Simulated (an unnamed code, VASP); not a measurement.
## Cross-check of Ga36N37 (start site: N_i (6-fold void)) between VASP and the unnamed code

Wanted: the spread between two codes on one cell, functional and k mesh. Of the first pair: The structure shown is the start of the unnamed-code relaxation below; VASP solves that cell, so the two are compared at the walk's first step.

Program: the unnamed code. Level of theory: plane waves, with VASP 6.6.1 beside it; r2SCAN. Results are calculated unless marked as measured.

## 1. The starting structure

The cell holds 73 atoms: 36 Ga and 37 N. Its edges and angles: a = 9.550 Å, b = 9.550 Å, c = 10.368 Å, α = 90.0°, β = 90.0°, γ = 120.0°. It derives from GaN (GaN (P6_3mc)). Nearest the centre at fractional (0.667, 0.667, 0.094): N73 at 0.05 Å, N54 at 2.06 Å, Ga36 at 2.06 Å, Ga20 at 2.06 Å, N66 at 2.07 Å, N70 at 2.10 Å, Ga32 at 2.12 Å, N55 at 2.41 Å. The cell carries charge −3.

Structure file:

```
Ga N
1.0
     9.54982    0.00000    0.00000
    -4.77491    8.27038    0.00000
     0.00000    0.00000   10.36766
Ga N
36 37
Direct
  0.21750 0.10640 0.25165
  0.11163 0.22599 0.50310
  0.22131 0.10858 0.74520
  0.11179 0.22756 0.99810
  0.21906 0.44544 0.24625
  0.11502 0.55947 0.49635
  0.22821 0.44762 0.74973
  0.10592 0.55572 0.99974
  0.22208 0.77904 0.24490
  0.10742 0.88291 0.49992
  0.22252 0.77385 0.75263
  0.10657 0.88351 0.99820
  0.55431 0.11112 0.24490
  0.43932 0.21958 0.49703
  0.55834 0.11100 0.74549
  0.44517 0.21849 0.99666
  0.55255 0.44750 0.24982
  0.44846 0.55995 0.50233
  0.55794 0.44278 0.75311
  0.44457 0.55197 0.00302
  0.55208 0.77808 0.25309
  0.44999 0.88992 0.50050
  0.55705 0.78195 0.75301
  0.44646 0.88496 0.99965
  0.89000 0.10689 0.25126
  0.77306 0.22127 0.49693
  0.88800 0.11293 0.75388
  0.77863 0.22780 0.99907
  0.89070 0.44714 0.25387
  0.77699 0.55269 0.50378
  0.89139 0.45040 0.74973
  0.78282 0.55536 0.99859
  0.89364 0.78013 0.25261
  0.78082 0.88666 0.50185
  0.88660 0.77675 0.75398
  0.77215 0.88690 0.00109
  0.22519 0.11027 0.44157
  0.11390 0.21922 0.18664
  0.21626 0.10749 0.93724
  0.11120 0.22429 0.69244
  0.22408 0.45004 0.43636
  0.11703 0.55741 0.18741
  0.22301 0.44351 0.93338
  0.11188 0.55717 0.69263
  0.21854 0.78013 0.43829
  0.10524 0.88484 0.18837
  0.22084 0.77530 0.94235
  0.11526 0.89295 0.68492
  0.55113 0.11209 0.43944
  0.44576 0.21946 0.18452
  0.55710 0.10979 0.94216
  0.44706 0.22792 0.68964
  0.55634 0.44774 0.44185
  0.44835 0.55366 0.18905
  0.55769 0.44605 0.94245
  0.44867 0.55681 0.69128
  0.55533 0.77264 0.43915
  0.44082 0.88750 0.19175
  0.55015 0.77276 0.93801
  0.44117 0.88654 0.68395
  0.88849 0.11245 0.43337
  0.77922 0.21789 0.18799
  0.88332 0.10798 0.93618
  0.77829 0.22442 0.68347
  0.89040 0.44025 0.43694
  0.77834 0.55499 0.18317
  0.89347 0.44702 0.94110
  0.78323 0.55995 0.68646
  0.89116 0.77917 0.44243
  0.77521 0.89198 0.18635
  0.89052 0.78207 0.94129
  0.77964 0.89331 0.68463
  0.66874 0.66563 0.08970
```

## 2. The unnamed code: relaxation, r2SCAN

The unnamed code runs on its PAW soft_1 files.

The two programs are compared at the cell with which this relaxation starts, whose forces are those of its first step.

The input, input.yaml:

```yaml
crystal:
  lattice:
    - [3.18327261, 0.0, 0.0]
    - [-1.5916363, 2.75679494, 0.0]
    - [0.0, 0.0, 5.18383173]
  atoms:
    - { symbol: Ga, position: [0.666667, 0.333333, 0.499106] }
    - { symbol: Ga, position: [0.333333, 0.666667, 0.999106] }
    - { symbol: "N", position: [0.666667, 0.333333, 0.875894] }
    - { symbol: "N", position: [0.333333, 0.666667, 0.375894] }
  supercell: [3, 3, 2]
  defects:
    - { interstitial: { symbol: "N", position: [0.666667, 0.666667, 0.09375] } }
total_charge: -3
basis:
  ecutwfc: 500
  xc_grid: 2
hamiltonian:
  xc: r2scan
  pseudopotentials: { kind: paw, paw: { folder: soft_1 } }
kpoints:
  mp_grid: { grid: [1, 1, 1], shift: [0.25, 0.25, 0.25] }
scf:
  occupations: { method: fixed }
  max_iter: 100
output:
  forces: true
  charged_corrections:
    epsilon: [5.83, 5.83, 6.02]
    static_epsilon: [10.1, 10.1, 11.19]
    defect_position: [0.666667, 0.666667, 0.09375]
relax:
  f_tol: 0.02
  max_steps: 60
  random_displacement: { amplitude: 0.05, seed: 3861 }
checkpoint:
  write: "../qm3.relax.run"
  compress: false
  write_wavefunctions: true
  write_every: 100000
```

Launch:

```bash
$ dft run input.yaml --threads 32 --pin off --max-ram 84787MiB --backend cuda --events-out ev --progress --plain --runs-dir out --max-vram 78GiB
```

Numbers of over 12 decimals in the logs are rounded to 6 here.

Log:

```text
Engine: dft, aarch64-unknown-linux-gnu
Pseudopotentials: kind: paw
Pseudopotential: Ga, paw, valence charge 13, recommended cutoff 500 eV (meta_gga), soft_1/Ga.paw
Pseudopotential: N, paw, valence charge 5, recommended cutoff 500 eV (meta_gga), soft_1/N.paw
Functional definition: r2SCAN
  parameter k0 = 0.174
  parameter k1 = 0.065
  parameter a1 = 4.9479
  exchange = r2scan_x(k0 = k0, k1 = k1, a1 = a1)
  correlation = r2scan_c
[...]
Crystal: 73 atoms, lattice volume = 818.845 Å³
Basis set: ecut = 500 eV, 20899 PW (Γ), exchange–correlation on 144×144×160 points (8 copies of the dense FFT grid, shifted against one another)
Bands: 401, of which v1, the nominal top of the filled ones, is band 328 counted from 1 (327 counted from 0)
Symmetry: 1 space group operations
k-points: 1
Non-local potential: Ga, projectors of the file, l = 0: 2, l = 1: 2, l = 2: 3, l = 3: 1
Non-local potential: N, projectors of the file, l = 0: 2, l = 1: 2, l = 2: 1
PAW form: soft (Blöchl's): semilocal exchange-correlation on the pseudo side does not see the compensation charge
PAW frozen core: Ga, regenerated for the run's functional (the file was generated under x = pbe(κ = 0.804, μ = 0.219515), c = pbe(β = 0.066725))
PAW frozen core: N, regenerated for the run's functional (the file was generated under x = pbe(κ = 0.804, μ = 0.219515), c = pbe(β = 0.066725))
PAW one-centre angular grid: Ga, 590 points (default); XC on 160 Gauss nodes
PAW one-centre angular grid: N, 302 points (default); XC on 160 Gauss nodes
Initial density: superposition of atomic densities (chi_scale 0.1, normalization cell, long waves kept (reshape's long-wave potential 0.25 eV rms))
Initial wavefunctions: pseudopotential atomic-orbital guess
[...]
Functional: x = r2scan, c = r2scan; τ floored in thin density (d = 2e-4 eV/Å³)
SCF iter   1: F=—  HF=-150699.795751 eV  |Δ(HF+E_count)|=         —  Δρ=1.06e-1  dr2=8.93e1  dr2_τ=1.11e1  Hψ=1073
preconditioner: auto → Resta (q_TF=auto, 2.629 Å⁻¹)  ε∞=4.6  [insulator: Δε(μ)=0.766 eV  Ē_g=17.427 eV  n_scr=236 (ndim 8)  ℏωp=33.2 eV  f_vac=0.000  ε∞_Penn≈4.6]
SCF iter   2: F=—  HF=-150686.779107 eV  |Δ(HF+E_count)|=    1.30e1  Δρ=6.13e-2  dr2=4.80e1  dr2_τ=3.45e0  Hψ=774
[...]
SCF iter  15: F=-150687.167162 eV  HF=-150687.167164 eV  |Δ(HF+E_count)|=   5.47e-9  Δρ=1.59e-5  dr2=1.92e-6  dr2_τ=9.77e-8  Hψ=1067
SCF 1 converged in 15 iterations: F = -150687.167162 eV  dr2 = 1.92e-6
  greatest PAW one-centre occupation: 0.995 electrons in one spin orbital (limit 2), on the Ga atom at site 69 (counted from 0), in its partial waves of l = 2
relax step   1: F+E_penalty+E_count = -150687.16716235 eV  Δ(F+E_penalty+E_count) = +0.000e0 eV  max|allowed force component| = 4.809e0 eV/Å  Δτ_max = 0.0000 Å  (15 SCF iters, dr2 threshold 1.00e-5 eV, accepted)
[... from here on, the SCF cycles and remarks between the steps are left out ...]
relax step   2: F+E_penalty+E_count = -150692.22064783 eV  Δ(F+E_penalty+E_count) = -5.053e0 eV  max|allowed force component| = 3.377e0 eV/Å  Δτ_max = 0.1750 Å  (7 SCF iters, dr2 threshold 1.00e-4 eV, accepted)
relax step   3: F+E_penalty+E_count = -150694.06031738 eV  Δ(F+E_penalty+E_count) = -1.840e0 eV  max|allowed force component| = 2.405e0 eV/Å  Δτ_max = 0.1948 Å  (6 SCF iters, dr2 threshold 1.00e-4 eV, accepted)
relax step   4: F+E_penalty+E_count = -150694.37869458 eV  Δ(F+E_penalty+E_count) = -3.184e-1 eV  max|allowed force component| = 1.115e0 eV/Å  Δτ_max = 0.1799 Å  (6 SCF iters, dr2 threshold 1.00e-4 eV, accepted)
relax step   5: F+E_penalty+E_count = -150694.40097966 eV  Δ(F+E_penalty+E_count) = -2.229e-2 eV  max|allowed force component| = 5.203e-1 eV/Å  Δτ_max = 0.2000 Å  (6 SCF iters, dr2 threshold 1.00e-4 eV, accepted)
relax step   6: F+E_penalty+E_count = -150694.38558406 eV  Δ(F+E_penalty+E_count) = +1.540e-2 eV  max|allowed force component| = 8.143e-1 eV/Å  Δτ_max = 0.1804 Å  (6 SCF iters, dr2 threshold 5.82e-5 eV, rejected (line search))
relax step   7: F+E_penalty+E_count = -150694.46342926 eV  Δ(F+E_penalty+E_count) = -6.245e-2 eV  max|allowed force component| = 5.152e-2 eV/Å  Δτ_max = 0.0902 Å  (9 SCF iters, accepted)
relax step   8: F+E_penalty+E_count = -150694.46461556 eV  Δ(F+E_penalty+E_count) = -1.186e-3 eV  max|allowed force component| = 8.460e-2 eV/Å  Δτ_max = 0.0655 Å  (8 SCF iters, accepted)
relax step   9: F+E_penalty+E_count = -150694.46577751 eV  Δ(F+E_penalty+E_count) = -1.162e-3 eV  max|allowed force component| = 2.930e-2 eV/Å  Δτ_max = 0.0332 Å  (7 SCF iters, dr2 threshold 4.47e-7 eV, accepted)
relax step  10: F+E_penalty+E_count = -150694.46622358 eV  Δ(F+E_penalty+E_count) = -4.461e-4 eV  max|allowed force component| = 7.573e-3 eV/Å  Δτ_max = 0.0109 Å  (7 SCF iters, accepted)
[...]
NSCF: frozen V_eff on 1 k-points
the band table was solved once a step of the walk had ended and its energy, with any forces and stress, was formed, with the checks that follow a solve (1821 applications of the Hamiltonian). They found nothing against the state; the energy, forces and stress were not computed again (output.eigenvalues in the input reference)
[...]
iter 1 solved again at ethr=2.96e-12 eV; its pass at ethr=3.10e-3 eV (dr2=1.94e-8 eV) is discarded
SCF iter   1: F=—  HF=-150694.466224 eV  |Δ(HF+E_count)|=         —  Δρ=1.65e-6  dr2=1.81e-8  dr2_τ=1.95e-9  Hψ=1444
[...]
SCF iter   2: F=-150694.466224 eV  HF=-150694.466224 eV  |Δ(HF+E_count)|=   6.37e-9  Δρ=9.27e-7  dr2=5.84e-9  dr2_τ=2.97e-10  Hψ=1031
SCF 11 converged in 2 iterations: F = -150694.466224 eV  dr2 = 5.84e-9
[...]
NSCF: frozen V_eff on 1 k-points
the band table was solved once a step of the walk had ended and its energy, with any forces and stress, was formed, with the checks that follow a solve (1426 applications of the Hamiltonian). They found nothing against the state; the energy, forces and stress were not computed again (output.eigenvalues in the input reference)
SCF converged after 2 iterations
Free energy (F): -150694.466224 eV
Harris-Foulkes:  -150694.466224 eV  (|F-HF|=3.26e-9)
Internal energy: -150694.466224 eV  (E = F + TS)
E sigma→0 (E₀):  -150694.466224 eV
Fermi energy:    11.312008 eV
--- Per-component energies (eV) ---
  E_band       = -435.156007
  E_kinetic    = 8849.861021
  E_local      = -51192.610595  (includes V_loc(G=0)·N_el)
  E_nonlocal   = -1865.375639
  E_hartree    = 32485.963435
  E_xc         = -4267.023950
  E_vxc        = -5177.286501  (∫ρ·V_xc dr)
  E_paw        = -77226.862767  (= ΣΔE_a)
  E_vpaw       = -16304.131273  (= ΣTr[D̂ρ^β])
  E_aug_tail   = 0.000980  (compensation charges beyond the density's cutoff)
  E_vtau       = 282.459045  (kinetic-family band-sum trace: ∫τ·v_τ [+ j·A + Jᵃ·Aᵃ] dr)
  E_ewald      = -57453.814458
  E_core_change = -24.604250  (= ΣΔE_core)
  E_smearing   = -0.000000  (= −TS)
  E_closure    = -0.000000  (closes the sum)
  E_deformation_potential = -54.681699  (in the stress; not in F)
  Σ components = -150694.466224   (vs F -150694.466224, Δ=0.00e0)
--- Forces (eV/Å), atoms counted from 1 ---
  atom   1  Ga    -0.00132201     0.00029921     0.00016518
  atom   2  Ga     0.00240059    -0.00028642    -0.00043671
  atom   3  N      0.00289719     0.00053363     0.00015254
  atom   4  N     -0.00179743     0.00072065     0.00086410
  atom   5  Ga    -0.00051704    -0.00004405     0.00110757
  atom   6  Ga     0.00022494     0.00084396     0.00057306
  [... 67 more lines of this table ...]
  max |Σ_I F_I| component: 8.54e-4 eV/Å
--- Charged-cell corrections in eV (Makov–Payne, q = -3.000 e, ε = [10.100, 10.100, 11.190]) ---
  F (periodic)     = -150694.466224  (uncorrected; the corrections below are reported, never added to it)
  E_corr1          = +1.888893  (monopole, q²α_M/2ε̄L, of the cell on which ε is isotropic)
  F Makov-Payne    = -150692.577331  (F + E_corr1; no measured alignment; for a localised charge, not one spread in a band: unchecked)
  no potential alignment in this run, which stands beside a crystal: run the host's input off dft write-host-input, and read the two finished runs by dft place-levels (neither reads a slab, a wire or a sheet, whose cell leaves a vacuum)
--- Band table (eV) ---
  k-point 0: bands = ["-7.1677", "-6.9893", "-6.8842", "-6.8312", "-6.6992", "-6.6127", "-6.5767", "-6.5445", "-6.5293", "-6.4787", "-6.4679", "-6.4595", "-6.4252", "-6.4095", "-6.4042", "-6.3592", "-
--- Relaxed structure (10 steps of the walk, 9 accepted, 0 SCFs on fresh bases) ---
  F+E_penalty+E_count = -150694.46622358 eV   max|allowed force component| = 7.573e-3 eV/Å
  atoms:
    - { symbol: Ga, position: [0.221802, 0.111877, 0.245984] }
    - { symbol: Ga, position: [0.111494, 0.222022, 0.506180] }
    - { symbol: N, position: [0.221191, 0.112357, 0.435525] }
    - { symbol: N, position: [0.110460, 0.222986, 0.189553] }
    - { symbol: Ga, position: [0.223585, 0.110108, 0.749796] }
    - { symbol: Ga, position: [0.110413, 0.223090, 1.000698] }
  [... 67 more lines of this table ...]
```

Run time: 8.6 s. Hardware: 1 × NVIDIA GB200 (shared by up to 2 runs) with 32 threads of Arm Neoverse V2, shared host; peak memory 1.8 GiB.

The column dr2 measures how far the density is from self-consistency, as an energy; F and HF (Harris–Foulkes) agree once it is small.

## 3. VASP: single point, r2SCAN, start cell, pair 1

The same cell, functional and mesh now go to VASP, with its own data sets.

Lines of VASP's logs that name or quote its potential files are left out.

The input, INCAR:

```
SYSTEM = Ga36N37
PREC = Accurate
ENCUT = 580
EDIFF = 1E-06
NELM = 120
ISMEAR = 0
SIGMA = 0.01
LREAL = Auto
ALGO = Normal
METAGGA = R2SCAN
LASPH = .TRUE.
NELECT = 656
NBANDS = 384
LORBIT = 11
LWAVE = .FALSE.
LCHARG = .FALSE.
ISIF = 2
ISYM = 0
GGA_COMPAT = .FALSE.
EFERMI = MIDGAP
LMIXTAU = .TRUE.
NCORE = 2
```

The input, POSCAR:

```
Ga36N37
1.0
    9.5498178172      0.0000000000      0.0000000000
   -4.7749089086      8.2703848312      0.0000000000
    0.0000000000      0.0000000000     10.3676634614
Ga N
36 37
Direct
    0.2174982054      0.1064037548      0.2516478288
    0.1116322503      0.2259870657      0.5031027501
    0.2213089906      0.1085801953      0.7452016579
    0.1117899029      0.2275589393      0.9981033854
    0.2190574136      0.4454448100      0.2462464189
    0.1150178691      0.5594661064      0.4963509878
    0.2282086149      0.4476212505      0.7497349841
    0.1059184433      0.5557177923      0.9997430992
    0.2220846329      0.7790447641      0.2448960665
    0.1074168833      0.8829093384      0.4999197765
    0.2225217029      0.7738454897      0.7526285965
    0.1065673122      0.8835139052      0.9981998392
    0.5543126580      0.1111193758      0.2448960665
    0.4393244111      0.2195786577      0.4970261640
    0.5583360488      0.1109984624      0.7454910191
    0.4451678574      0.2184904375      0.9966565792
    0.5525522525      0.4475003371      0.2498152076
    0.4484597695      0.5599497598      0.5023311202
    0.5579432810      0.4427847162      0.7531108652
    0.4445743427      0.5519694782      0.0030225266
    0.5520784881      0.7780774573      0.2530946350
    0.4499874305      0.8899223132      0.5004984989
    0.5570498090      0.7819466847      0.7530144115
    0.4464615663      0.8849648655      0.9996466454
    0.8900041656      0.1068874083      0.2512620138
    0.7730567362      0.2212714447      0.4969297103
    0.8880007256      0.1129330762      0.7538824952
    0.7786251057      0.2278007660      0.9990679229
    0.8907019441      0.4471375970      0.2538662650
    0.7769853020      0.5526949584      0.5037779264
    0.8913918481      0.4504022577      0.7497349841
    0.7828180526      0.5553550522      0.9985856542
    0.8936363081      0.7801329843      0.2526123663
    0.7808221755      0.8866576525      0.5018488514
    0.8866031050      0.7767474103      0.7539789490
    0.7721471096      0.8868994793      0.0010934516
    0.2251920913      0.1102729823      0.4415652588
    0.1139012344      0.2192159176      0.1866380026
    0.2162621768      0.1074919751      0.9372410704
    0.1112047130      0.2242942787      0.6924414577
    0.2240773325      0.4500395176      0.4363567565
    0.1170268127      0.5574105793      0.1874096326
    0.2230116666      0.4435101963      0.9333829205
    0.1118796254      0.5571687526      0.6926343652
    0.2185448955      0.7801329843      0.4382858314
    0.1052427689      0.8848439522      0.1883741701
    0.2208387601      0.7752964500      0.9423531190
    0.1152620667      0.8929451471      0.6849180653
    0.5511313200      0.1120866827      0.4394432764
    0.4457562249      0.2194577444      0.1845160201
    0.5571031978      0.1097893289      0.9421602115
    0.4470561993      0.2279216794      0.6896442990
    0.5563381573      0.4477421638      0.4418546201
    0.4483527293      0.5536622652      0.1890493463
    0.5576907586      0.4460493768      0.9424495728
    0.4486680345      0.5568060125      0.6912840127
    0.5553266378      0.7726363562      0.4391539151
    0.4408200299      0.8875040460      0.1917500512
    0.5501513925      0.7727572695      0.9380127004
    0.4411740888      0.8865367392      0.6839535278
    0.8884918972      0.1124494227      0.4333666903
    0.7792175021      0.2178858707      0.1879883551
    0.8833230070      0.1079756285      0.9361800792
    0.7782936012      0.2244151920      0.6834712591
    0.8903973346      0.4402455356      0.4369354789
    0.7783434070      0.5549923122      0.1831656677
    0.8934687665      0.4470166837      0.9410992203
    0.7832305537      0.5599497598      0.6864613253
    0.8911630879      0.7791656775      0.4424333426
    0.7752098603      0.8919778403      0.1863486413
    0.8905197674      0.7820675981      0.9412921278
    0.7796445892      0.8933078872      0.6846287041
    0.6687366559      0.6656280345      0.0897019857
```

The input, KPOINTS:

```
Points of the shifted mesh
1
Reciprocal
 0.2500000000  0.2500000000  0.2500000000 1
```

PAW data sets: Ga_d and N (PBE family, release 64).

Launch:

```bash
$ mpirun -np 8 vasp_std
```

Log:

```text
[banner, memory and clock lines left out]
running    8 mpi-ranks, on    1 nodes
[...]
|                                                                             |
|               ----> ADVICE to this user running VASP <----                  |
|                                                                             |
|     You enforced a specific xc type in the INCAR file but a different       |
|     [... a line on the potential file left out ...]
|     I HOPE YOU KNOW WHAT YOU ARE DOING!                                     |
|                                                                             |

 LDA part: xc-table for (None), standard interpolation
 POSCAR, INCAR and KPOINTS ok, starting setup
[...]
entering main loop
       N       E                     dE             d eps       ncg     rms          rms(c)
DAV:   1     0.134733892484E+05    0.13473E+05   -0.24625E+05   768   0.352E+03
DAV:   2     0.271912638242E+04   -0.10754E+05   -0.10242E+05   768   0.102E+03
DAV:   3    -0.401151812808E+03   -0.31203E+04   -0.29252E+04   896   0.355E+02
DAV:   4    -0.882614992334E+03   -0.48146E+03   -0.46534E+03   816   0.136E+02
DAV:   5    -0.952516998888E+03   -0.69902E+02   -0.69095E+02  1320   0.500E+01BRMIX: very serious problems
 the old and the new charge density differ
 old charge density:   653.00000 new  656.00000
    0.455E+01
DAV:   6    -0.822608872467E+03    0.12991E+03   -0.26090E+02  1216   0.683E+01    0.199E+01
DAV:   7    -0.789700109335E+03    0.32909E+02   -0.56669E+01   896   0.319E+01    0.155E+01
DAV:   8    -0.770149127054E+03    0.19551E+02   -0.21303E+01   952   0.193E+01    0.118E+01
DAV:   9    -0.769006120619E+03    0.11430E+01   -0.32878E+01   896   0.234E+01    0.199E+01
[...]
DAV:  45    -0.763471628216E+03    0.32797E-05   -0.18142E-05  1040   0.316E-02    0.126E-02
DAV:  46    -0.763471625664E+03    0.25525E-05   -0.46318E-06   704   0.210E-02    0.773E-03
DAV:  47    -0.763471626002E+03   -0.33829E-06   -0.68081E-06   688   0.795E-03
   1 F= -.76347163E+03 E0= -.76347162E+03  d E =-.602353E-05
```

OUTCAR, selected parts (step 3):

```text
  FREE ENERGIE OF THE ION-ELECTRON SYSTEM (eV)
  ---------------------------------------------------
  free  energy   TOTEN  =      -763.4716260018 eV

  energy  without entropy=     -763.4716199783  energy(sigma->0) =     -763.47162299

[... 1 further part left out ...]
```

The cell is charged against a uniform background.

The run ends at a pressure of 12.63 GPa, with forces up to 5.5 eV/Å.

## 4. Side by side

Known differences besides the potentials themselves: VASP keeps PBE cores, the unnamed code makes them for the functional; fixed occupations in the unnamed code, narrow Gaussian smearing in VASP; the cutoff is 500 eV in the unnamed code and 580 eV in VASP (PREC = Accurate, projectors in real space). Total energies have different zeros and are not compared.

Forces on 10 of the 73 atoms, those with the largest forces and the largest differences (eV/Å; atoms numbered as in POSCAR):

| atom | unnamed code x, y, z | VASP x, y, z |
| --- | --- | --- |
| Ga17 | 1.501, 0.063, -0.727 | 1.543, 0.028, -0.696 |
| Ga20 | 1.641, 1.274, 0.460 | 1.598, 1.238, 0.444 |
| Ga32 | -2.966, 1.509, 1.096 | -2.945, 1.503, 1.069 |
| Ga33 | -2.088, -1.296, -1.145 | -2.119, -1.297, -1.131 |
| Ga36 | 0.260, -2.277, 0.896 | 0.255, -2.231, 0.868 |
| N54 | -4.809, -1.300, 2.403 | -4.826, -1.269, 2.393 |
| N55 | 0.500, -2.876, -2.632 | 0.508, -2.877, -2.634 |
| N66 | 3.334, -1.494, 3.879 | 3.321, -1.484, 3.885 |
| N70 | 0.489, 2.706, 3.320 | 0.499, 2.686, 3.313 |
| N71 | 1.704, 0.378, -2.731 | 1.685, 0.361, -2.724 |

The forces differ by 16 meV/Å r.m.s., which is 1.6 % of the r.m.s. force of 1.002 eV/Å (both taken over all components). The cell carries a charge of -3 e against a uniform background, so its pressure also hangs on how the neutralising background is counted, and in a defect's cell a gap may be the spacing between its levels.

(Part 1 of 2 ends here.)

[Lines on the potential files, build, host, timing and source positions are cut from VASP's logs without a mark.]

[Logs are printed without paths, hosts, clocks, repeated set-up lines and the standing remarks that a program may print on its own settings, such as how far it seeks lower states.]

[Hosts, paths, dates, database ids (printed as entryN), source tags and the programs' standing remarks are cut or masked in the printed files.]

[VASP runs that did not converge can be left out without a line of their own.]
